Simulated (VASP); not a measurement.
# A VASP study of ZrGe2Mo (r2SCAN): structure first, properties next

What structure does ZrGe2Mo take at this level, and what are its properties? The steps: rough relaxation of the start cell, full relaxation (r2SCAN), density, ELF and potential (r2SCAN) and bands along the symmetry lines (r2SCAN). The cell is invented: it takes the structure of a Materials Project entry for ZrMoC2 (space group 166 there), with some of its atoms replaced by other elements, volume scaled by an estimate. It may not be a known or stable phase.

Main program and level: VASP 6.6.1; r2SCAN; plane waves and PAW (Mo_sv, Zr_sv, Ge_d); invented cell.

## Step 1: Set-up

Before any relaxation, the start is as follows. Symmetry: R-3m, No. 166, trigonal system. The conventional cell has a = 3.497 Å, b = 3.497 Å, c = 17.212 Å, α = 90.00°, β = 90.00°, γ = 120.00°. Nearest to Mo lie 6 Ge at 2.42 Å. Zr has 6 Ge at 2.53 Å nearest. Nearest to Ge lie 3 Mo at 2.42 Å and 3 Zr at 2.53 Å. It derives from ZrMoC2. it takes the structure of a Materials Project entry for ZrMoC2 (space group 166 there), with some of its atoms replaced by other elements, volume scaled by an estimate. Farther neighbours are not listed.

Structure file:

```
Mo Zr Ge
1.0
     1.74851    1.00950    5.73729
    -1.74851    1.00950    5.73729
     0.00000   -2.01901    5.73729
Mo Zr Ge
1 1 2
Direct
  0.00000 0.00000 0.00000
  0.50000 0.50000 0.50000
  0.25564 0.25564 0.25564
  0.74436 0.74436 0.74436
```

## Step 2: Rough relaxation of the start cell

The start is only an estimate, so a cheap relaxation brings it near a minimum before any careful run. r2SCAN adds the kinetic-energy density, costs more than a GGA and is run with LASPH.

INCAR reads:

```
SYSTEM = ZrGe2Mo
PREC = Normal
ENCUT = 410
EDIFF = 1E-05
NELM = 60
ISMEAR = 0
SIGMA = 0.05
LREAL = .FALSE.
ALGO = Normal
METAGGA = R2SCAN
LASPH = .TRUE.
NBANDS = 33
LORBIT = 11
LWAVE = .FALSE.
LCHARG = .FALSE.
KPAR = 2
IBRION = 2
NSW = 40
ISIF = 3
EDIFFG = -0.04
```

POSCAR reads:

```
ZrGe2Mo
1.0
    1.7485110000      1.0095030000      5.7372860000
   -1.7485110000      1.0095030000      5.7372860000
    0.0000000000     -2.0190070000      5.7372860000
Mo Zr Ge
1 1 2
Direct
    0.0000000000      0.0000000000      0.0000000000
    0.5000000000      0.5000000000      0.5000000000
    0.2556410000      0.2556410000      0.2556410000
    0.7443590000      0.7443590000      0.7443590000
```

KPOINTS reads:

```
Automatic mesh
0
Gamma
6 6 6
0 0 0
```

PAW data sets: Mo_sv, Zr_sv and Ge_d (PBE family, release 64).

Run with:

```console
$ mpirun -np 2 vasp_std
```

The log of the run:

```text
[banner, memory and clock lines left out]
running    2 mpi-ranks, on    1 nodes
[...]
|                                                                             |
|               ----> ADVICE to this user running VASP <----                  |
|                                                                             |
|     You enforced a specific xc type in the INCAR file but a different       |
|     [... a line on the potential file left out ...]
|     I HOPE YOU KNOW WHAT YOU ARE DOING!                                     |
|                                                                             |

 LDA part: xc-table for (None), standard interpolation
 POSCAR, INCAR and KPOINTS ok, starting setup
[...]
entering main loop
       N       E                     dE             d eps       ncg     rms          rms(c)
DAV:   1     0.476643028655E+03    0.47664E+03   -0.24566E+04  2739   0.363E+03
DAV:   2    -0.125440435530E+02   -0.48919E+03   -0.47773E+03  2144   0.779E+02
DAV:   3    -0.864719880583E+02   -0.73928E+02   -0.72824E+02  2959   0.198E+02
DAV:   4    -0.914256701229E+02   -0.49537E+01   -0.49093E+01  3124   0.474E+01
[...]
DAV:  12    -0.759768690304E+02   -0.14636E-03   -0.33501E-04  2954   0.178E-01    0.613E-02
DAV:  13    -0.759768828184E+02   -0.13788E-04   -0.41904E-05  1970   0.473E-02    0.190E-02
DAV:  14    -0.759768833290E+02   -0.51063E-06   -0.93659E-06  1238   0.249E-02
   1 F= -.75976883E+02 E0= -.75975377E+02  d E =-.759769E+02
[... from here on, the cycles between the ionic steps are left out ...]
   2 F= -.74673210E+02 E0= -.74670115E+02  d E =0.130367E+01
   3 F= -.77313633E+02 E0= -.77311747E+02  d E =-.133675E+01
   4 F= -.77323134E+02 E0= -.77321311E+02  d E =-.134625E+01
   5 F= -.77323763E+02 E0= -.77321967E+02  d E =-.134688E+01
[...]
hard stop encountered!  aborting job ...
[...]
|     The electronic self-consistency was not achieved in the given           |
[...]
soft stop encountered!  aborting job ...
   6 F= -.77330489E+02 E0= -.77328607E+02  d E =-.376324E-02
 deleting file STOPCAR
```

Wall time 17 min (2 MPI ranks of AMD EPYC 7R43, shared host); peak memory 0.32 GiB.

Lines that name or quote the potential files are left out of all logs, and their timing lines are given in words.

The run was stopped at its time limit, by a STOPCAR file.

By then 5 ionic steps had been finished.

The next step goes on from the cell that it reached.

## Step 3: Full relaxation (r2SCAN)

Properties are meant for the cell that this level of theory prefers, so cell and atoms are relaxed first (ISIF = 3) until forces and stress are small; EDIFFG sets the threshold.

INCAR reads:

```
SYSTEM = ZrGe2Mo
PREC = Accurate
ENCUT = 410
EDIFF = 1E-06
NELM = 100
ISMEAR = 0
SIGMA = 0.05
LREAL = .FALSE.
ALGO = Normal
METAGGA = R2SCAN
LASPH = .TRUE.
NBANDS = 33
LORBIT = 11
LWAVE = .FALSE.
LCHARG = .FALSE.
KPAR = 2
IBRION = 2
NSW = 60
ISIF = 3
EDIFFG = -0.01
```

POSCAR reads:

```
ZrGe2Mo
1.0
    1.8608881239      1.0743839263      6.1168963658
   -1.8608881239      1.0743839263      6.1168963658
    0.0000000000     -2.1487689832      6.1168963775
Mo Zr Ge
1 1 2
Direct
    0.0000000000      0.0000000000      0.0000000000
    0.5000000000      0.5000000000      0.5000000000
    0.2554355536      0.2554355536      0.2554355536
    0.7445644464      0.7445644464      0.7445644464
```

KPOINTS reads:

```
Automatic mesh
0
Gamma
7 7 7
0 0 0
```

Run with:

```console
$ mpirun -np 2 vasp_std
```

The log of the run:

```text
[banner, memory and clock lines left out]
running    2 mpi-ranks, on    1 nodes
 distrk:  each k-point on    1 cores,    2 groups
 distr:  one band on    1 cores,    1 groups

 POSCAR found type information on POSCAR MoZrGe
 POSCAR found :  3 types and       4 ions
 [... a notice as in an earlier step ...]

 LDA part: xc-table for (None), standard interpolation
 POSCAR, INCAR and KPOINTS ok, starting setup
 FFT: planning ... GRIDC
 FFT: planning ... GRID_SOFT
 FFT: planning ... GRID
 WAVECAR not read
 entering main loop
       N       E                     dE             d eps       ncg     rms          rms(c)
DAV:   1     0.493219305368E+03    0.49322E+03   -0.24512E+04  3592   0.345E+03
DAV:   2    -0.114600295921E+02   -0.50468E+03   -0.49386E+03  2952   0.783E+02
DAV:   3    -0.878206194259E+02   -0.76361E+02   -0.75166E+02  4057   0.199E+02
DAV:   4    -0.931771164892E+02   -0.53565E+01   -0.52951E+01  4294   0.484E+01
DAV:   5    -0.933700657993E+02   -0.19295E+00   -0.19274E+00  4320   0.760E+00    0.230E+01
DAV:   6    -0.778409593937E+02    0.15529E+02   -0.19844E+01  4032   0.339E+01    0.589E+00
DAV:   7    -0.778184539304E+02    0.22505E-01   -0.14343E+01  3990   0.147E+01    0.513E+00
DAV:   8    -0.773131417345E+02    0.50531E+00   -0.34257E+00  3495   0.581E+00    0.173E+00
DAV:   9    -0.773668507832E+02   -0.53709E-01   -0.19217E-01  3640   0.224E+00    0.666E-01
DAV:  10    -0.773744565221E+02   -0.76057E-02   -0.14723E-02  4027   0.965E-01    0.283E-01
DAV:  11    -0.773754412656E+02   -0.98474E-03   -0.56117E-03  4286   0.433E-01    0.101E-01
DAV:  12    -0.773754104314E+02    0.30834E-04   -0.64354E-04  3950   0.187E-01    0.446E-02
DAV:  13    -0.773754477508E+02   -0.37319E-04   -0.10748E-04  4042   0.782E-02    0.133E-02
DAV:  14    -0.773754503607E+02   -0.26099E-05   -0.16697E-05  3628   0.307E-02    0.444E-03
DAV:  15    -0.773754483157E+02    0.20450E-05   -0.69799E-07  1959   0.754E-03    0.179E-03
DAV:  16    -0.773754482604E+02    0.55326E-07   -0.41419E-07  1829   0.451E-03
   1 F= -.77375448E+02 E0= -.77374792E+02  d E =-.773754E+02
 curvature:   0.00 expect dE= 0.000E+00 dE for cont linesearch  0.000E+00
 trial: gam= 0.00000 g(F)=  0.795E-02 g(S)=  0.227E-03 ort = 0.000E+00 (trialstep = 0.100E+01)
 search vector abs. value=  0.817E-02
 bond charge predicted
       N       E                     dE             d eps       ncg     rms          rms(c)
DAV:   1    -0.773809627970E+02   -0.55145E-02   -0.18075E+00  3333   0.814E+00    0.421E-01
DAV:   2    -0.773844903317E+02   -0.35275E-02   -0.82153E-02  3527   0.161E+00    0.409E-01
DAV:   3    -0.773807321776E+02    0.37582E-02   -0.24692E-02  3622   0.610E-01    0.180E-01
DAV:   4    -0.773808099285E+02   -0.77751E-04   -0.14964E-03  3897   0.395E-01    0.353E-02
DAV:   5    -0.773807964745E+02    0.13454E-04   -0.13127E-04  4164   0.119E-01    0.160E-02
DAV:   6    -0.773807956152E+02    0.85937E-06   -0.15035E-05  3937   0.433E-02    0.709E-03
DAV:   7    -0.773807960112E+02   -0.39606E-06   -0.23967E-06  2512   0.153E-02
   2 F= -.77380796E+02 E0= -.77380287E+02  d E =-.534775E-02
 trial-energy change:   -0.005348  1 .order   -0.005389   -0.008174   -0.002604
 step:   1.5007(harm=  1.4675)  dis= 0.02078  next Energy=   -77.381443 (dE=-0.599E-02)
 bond charge predicted
       N       E                     dE             d eps       ncg     rms          rms(c)
DAV:   1    -0.773814701384E+02   -0.67452E-03   -0.45171E-01  3331   0.405E+00    0.210E-01
DAV:   2    -0.773823339402E+02   -0.86380E-03   -0.20414E-02  3670   0.823E-01    0.206E-01
DAV:   3    -0.773813811654E+02    0.95277E-03   -0.61679E-03  3642   0.296E-01    0.901E-02
DAV:   4    -0.773814026115E+02   -0.21446E-04   -0.36942E-04  3918   0.198E-01    0.183E-02
DAV:   5    -0.773813991334E+02    0.34781E-05   -0.33272E-05  4027   0.615E-02    0.819E-03
DAV:   6    -0.773813988558E+02    0.27762E-06   -0.30717E-06  2775   0.210E-02
   3 F= -.77381399E+02 E0= -.77380919E+02  d E =-.595060E-02
 curvature:  -0.73 expect dE=-0.902E-05 dE for cont linesearch -0.448E-05
 trial: gam= 0.00000 g(F)=  0.573E-05 g(S)=  0.662E-05 ort =-0.224E-03 (trialstep = 0.110E+01)
 search vector abs. value=  0.124E-04
 reached required accuracy - stopping structural energy minimisation
```

Wall time 36 min (2 MPI ranks); peak memory 0.68 GiB; 69 min of CPU time.

OUTCAR, selected parts (step 3):

```text
ion  position               nearest neighbor table
   1  0.000  0.000  0.000-   4 2.58   4 2.58   3 2.58   3 2.58   4 2.58   3 2.58
   2  0.500  0.500  0.500-   3 2.70   3 2.70   4 2.70   4 2.70   3 2.70   4 2.70
   3  0.255  0.255  0.255-   1 2.58   1 2.58   1 2.58   2 2.70   2 2.70   2 2.70
   4  0.745  0.745  0.745-   1 2.58   1 2.58   1 2.58   2 2.70   2 2.70   2 2.70

  LATTYP: Found a trigonal (rhomboedric) cell.
 ALAT       =     6.4833345264
 COS(alpha) =     0.8352316949

 Subroutine GETGRP returns: Found 12 space group operations
 (whereof 12 operations were pure point group operations)

The static configuration has the point symmetry D_3d.

 Found     44 irreducible k-points:

   k-points           NKPTS =     44   k-points in BZ     NKDIM =     44   number of bands    NBANDS=     33

   dimension x,y,z NGX =    48 NGY =   48 NGZ =   48
   dimension x,y,z NGXF=    96 NGYF=   96 NGZF=   96

   ENCUT  =  410.0 eV  30.13 Ry    5.49 a.u.  10.70 10.70 10.70*2*pi/ulx,y,z

   NELECT =      54.0000    total number of electrons

 k-points in reciprocal lattice and weights: Automatic mesh
   0.00000000  0.00000000  0.00000000       0.003
   0.14285714  0.00000000  0.00000000       0.017
   0.28571429  0.00000000  0.00000000       0.017
   0.42857143  0.00000000  0.00000000       0.017
   0.14285714  0.14285714  0.00000000       0.017
   0.28571429  0.14285714  0.00000000       0.035
   0.42857143  0.14285714 -0.00000000       0.035
  -0.42857143  0.14285714  0.00000000       0.035
  -0.28571429  0.14285714  0.00000000       0.035
[...]
0.42857143  0.42857143  0.42857143       0.006
  -0.42857143  0.42857143  0.42857143       0.017

 average (electrostatic) potential at core
       1 -78.1073       2 -80.5211       3 -74.7290       4 -74.7290

 E-fermi :   9.1340

 k-point     1 :       0.0000    0.0000    0.0000
  band No.  band energies     occupation
    ...
     24       7.9800      2.00000
     25       7.9800      2.00000
     26       8.1361      2.00000
     27       9.0165      1.99911
     28       9.0165      1.99911
     29      10.7739      0.00000
     30      10.7739      0.00000
     31      11.4613      0.00000
     32      11.5055      0.00000
     33      11.5056      0.00000

 k-point     2 :       0.1429    0.0000    0.0000
  band No.  band energies     occupation
    ...
     24       7.3119      2.00000
     25       7.7366      2.00000
     26       7.8563      2.00000
     27       8.2635      2.00000
     28       9.1018      1.63649
     29      10.3633      0.00000
     30      10.4842      0.00000
     31      11.3067      0.00000
     32      11.5831      0.00000
     33      12.3171      0.00000

 k-point     3 :       0.2857    0.0000    0.0000
  band No.  band energies     occupation
    ...
     23       5.5858      2.00000
     24       6.1624      2.00000
     25       6.9132      2.00000
     26       7.3123      2.00000
     27       8.4661      2.00000
     28       9.2659      0.00019
     29      10.0211      0.00000
     30      10.7067      0.00000
     31      11.0678      0.00000
     32      11.9107      0.00000
    ...

  Total        0.0163608      0.0163608      0.0036826     -0.0000000     -0.0000000      0.0000000
  in kB        0.3569600      0.3569601      0.0803460     -0.0000000     -0.0000000      0.0000000
  external PRESSURE =       0.2647554 kB  Pullay stress =       0.0000000 kB

  energy-cutoff  :      410.00
  volume of cell :       73.43
      direct lattice vectors                 reciprocal lattice vectors
     1.859507994  1.073587107  6.130676493     0.268888330  0.155242744  0.054371388
    -1.859507994  1.073587107  6.130676493    -0.268888330  0.155242744  0.054371388
     0.000000000 -2.147175347  6.130676506     0.000000000 -0.310485487  0.054371360

 POSITION                                       TOTAL-FORCE (eV/Angst)
 -----------------------------------------------------------------------------------
      0.00000      0.00000      0.00000        -0.000000      0.000000      0.000000
      0.00000     -0.00000      9.19601         0.000000      0.000000      0.000000
      0.00000     -0.00000      4.71879        -0.000000      0.000000     -0.007707
      0.00000     -0.00000     13.67324        -0.000000     -0.000000      0.007707
 -----------------------------------------------------------------------------------
    total drift:                                0.000000      0.000000     -0.000000

  FREE ENERGIE OF THE ION-ELECTRON SYSTEM (eV)
  ---------------------------------------------------
  free  energy   TOTEN  =       -77.3813988558 eV

  energy  without entropy=      -77.3804396004  energy(sigma->0) =      -77.38091923

 reached required accuracy - stopping structural energy minimisation

 total charge
# of ion       s       p       d       tot
------------------------------------------
    1        2.251   6.139   3.961  12.350
    2        2.139   5.980   1.641   9.759
    3        1.132   1.428  10.041  12.601
    4        1.132   1.428  10.041  12.601
--------------------------------------------------
tot          6.653  14.976  25.683  47.312

[... 3 further parts left out ...]
```

CONTCAR:

```
ZrGe2Mo
   1.00000000000000
     1.8595079938228047    1.0735871071777034    6.1306764934381910
    -1.8595079938228047    1.0735871071777034    6.1306764934381910
     0.0000000000000000   -2.1471753466145058    6.1306765056032342
  Mo              Zr              Ge
     1     1     2
Direct
     0.0000000000000000    0.0000000000000000    0.0000000000000000
     0.5000000000000000    0.5000000000000000    0.5000000000000000
     0.2565671838565072    0.2565671838565072    0.2565671838566111
     0.7434328161434928    0.7434328161434928    0.7434328161433889
```

The k-mesh is coarse for a metal. The PAW data sets were made with PBE, which is usual practice but a small mismatch for other functionals. The run keeps the 12 symmetry operations of its start, so it cannot find a distortion of lower symmetry.

Relaxation path:

```
step  energy less that of the first step (eV)  largest force (eV/Å)  pressure (GPa)  volume (Å³)
   1                                   0.0000                0.2870            0.03        73.38
   2                                  -0.0053                0.0913            0.06        73.41
   3                                  -0.0060                0.0077            0.03        73.43
```

```
conventional cell, symmetrised  before   after  change
                         a (Å)   3.722   3.719  -0.1 %
                         b (Å)   3.722   3.719  -0.1 %
                         c (Å)  18.351  18.392  +0.2 %
              volume (Å³/atom)   18.34   18.36  +0.1 %
```

The atoms that moved most (Å, as changes of fractional coordinates times the final cell):

```
atom     dx     dy      dz  length
 Ge3  0.000  0.000   0.021   0.021
 Ge4  0.000  0.000  -0.021   0.021
```

Final coordinates:

```cif
data_structure
_symmetry_space_group_name_H-M 'P 1'
_symmetry_Int_Tables_number 1
_cell_length_a 6.4958
_cell_length_b 6.4958
_cell_length_c 6.4958
_cell_angle_alpha 33.269
_cell_angle_beta 33.269
_cell_angle_gamma 33.269
_cell_volume 73.43
loop_
_atom_site_label
_atom_site_type_symbol
_atom_site_fract_x
_atom_site_fract_y
_atom_site_fract_z
_atom_site_occupancy
Mo1 Mo 0.00000 0.00000 0.00000 1
Zr2 Zr 0.50000 0.50000 0.50000 1
Ge3 Ge 0.25657 0.25657 0.25657 1
Ge4 Ge 0.74343 0.74343 0.74343 1
```

This step gave:

* electrons: 54
* bands: 33
* irreducible k-points: 44
* symmetry operations: 12
* free energy (TOTEN): -77.3814 eV
* energy at zero smearing: -77.3809 eV
* Fermi energy: 9.134 eV
* pressure: 0.02648 GPa
* metallic: yes
* SCF cycles over all ionic steps: 29

It ends with a largest force of 0.008 eV/Å and a pressure of 0.03 GPa.

[end of part 1 of 2]

[Lines on the potential files, build, host, timing and source positions are cut from VASP's logs without a mark.]

[Logs are printed without paths, hosts, clocks, repeated set-up lines and the standing remarks that a program may print on its own settings, such as how far it seeks lower states.]

[Hosts, paths, dates, database ids (printed as entryN), source tags and the programs' standing remarks are cut or masked in the printed files.]

[A measured line is paired with the nearest computed mode of its activity, which favours agreement.]

[In band tables of VASP the shares of atoms and orbitals are scaled to a sum of 1 inside the atoms' spheres.]
